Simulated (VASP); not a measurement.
A run of VASP 6.6.1 is set up as follows.

File INCAR:

```
SYSTEM = CaMg5
PREC     = Accurate       ! precision mode
ENCUT    = 520            ! plane-wave cutoff, eV
EDIFF    = 1E-6           ! SCF threshold, eV
ISMEAR   = 0              ! smearing method
SIGMA    = 0.15           ! smearing width, eV
LREAL    = .False.        ! projectors in reciprocal space
LASPH    = .True.         ! aspherical terms in the spheres
NELM     = 100            ! most SCF steps
ALGO     = Normal         ! electronic algorithm
ISIF     = 2              ! what is computed and relaxed
LWAVE    = .False.        ! write WAVECAR
LCHARG   = .True.         ! write CHGCAR
LELF     = .True.         ! ELF
LVHAR    = .True.       
NBANDS   = 19             ! bands
```

KPOINTS

```
Automatic mesh
0
Gamma
  5 5 5
  0 0 0
```

File POSCAR:

```
CaMg5
1.0
    2.8296840000      1.6337190000      5.6187780000
   -2.8296840000      1.6337190000      5.6187780000
    0.0000000000     -3.2674380000      5.6187780000
Ca Mg
1 5
Direct
    0.5000000000      0.5000000000      0.5000000000
    0.3288240000      0.0000000000      0.6711760000
    0.1658830000      0.1658830000      0.1658830000
    0.6711760000      0.3288240000      0.0000000000
    0.0000000000      0.6711760000      0.3288240000
    0.8341170000      0.8341170000      0.8341170000
```

Potentials or basis: VASP PAW LDA potentials, release 64 (Ca_sv, Mg).

The run is started by

```bash
$ cat potpaw_LDA.64/Ca_sv/POTCAR potpaw_LDA.64/Mg/POTCAR > POTCAR
$ mpirun -np 1 vasp_std > vasp.out
```

Q: Estimate the band gap on the k mesh.

A: None (metal or under the smearing width).

Q: Predict the largest force.

A: 0.031 eV/Å.

Q: What does it give for the pressure?

A: -2.3 GPa.

Forces on the atoms (eV/Å):
```
Ca   0.000  0.000  0.000
Mg  -0.016 -0.027  0.000
Mg   0.000  0.000 -0.018
Mg   0.031  0.000  0.000
Mg  -0.016  0.027  0.000
Mg   0.000  0.000  0.018
```

Time and hardware: the LDA single point behind this (6 atoms in its input) needed 68 s (wall time) on one MPI rank of Intel Xeon Platinum 8259CL (Skylake/Cascade Lake). The host was shared with other jobs, which can slow a run.
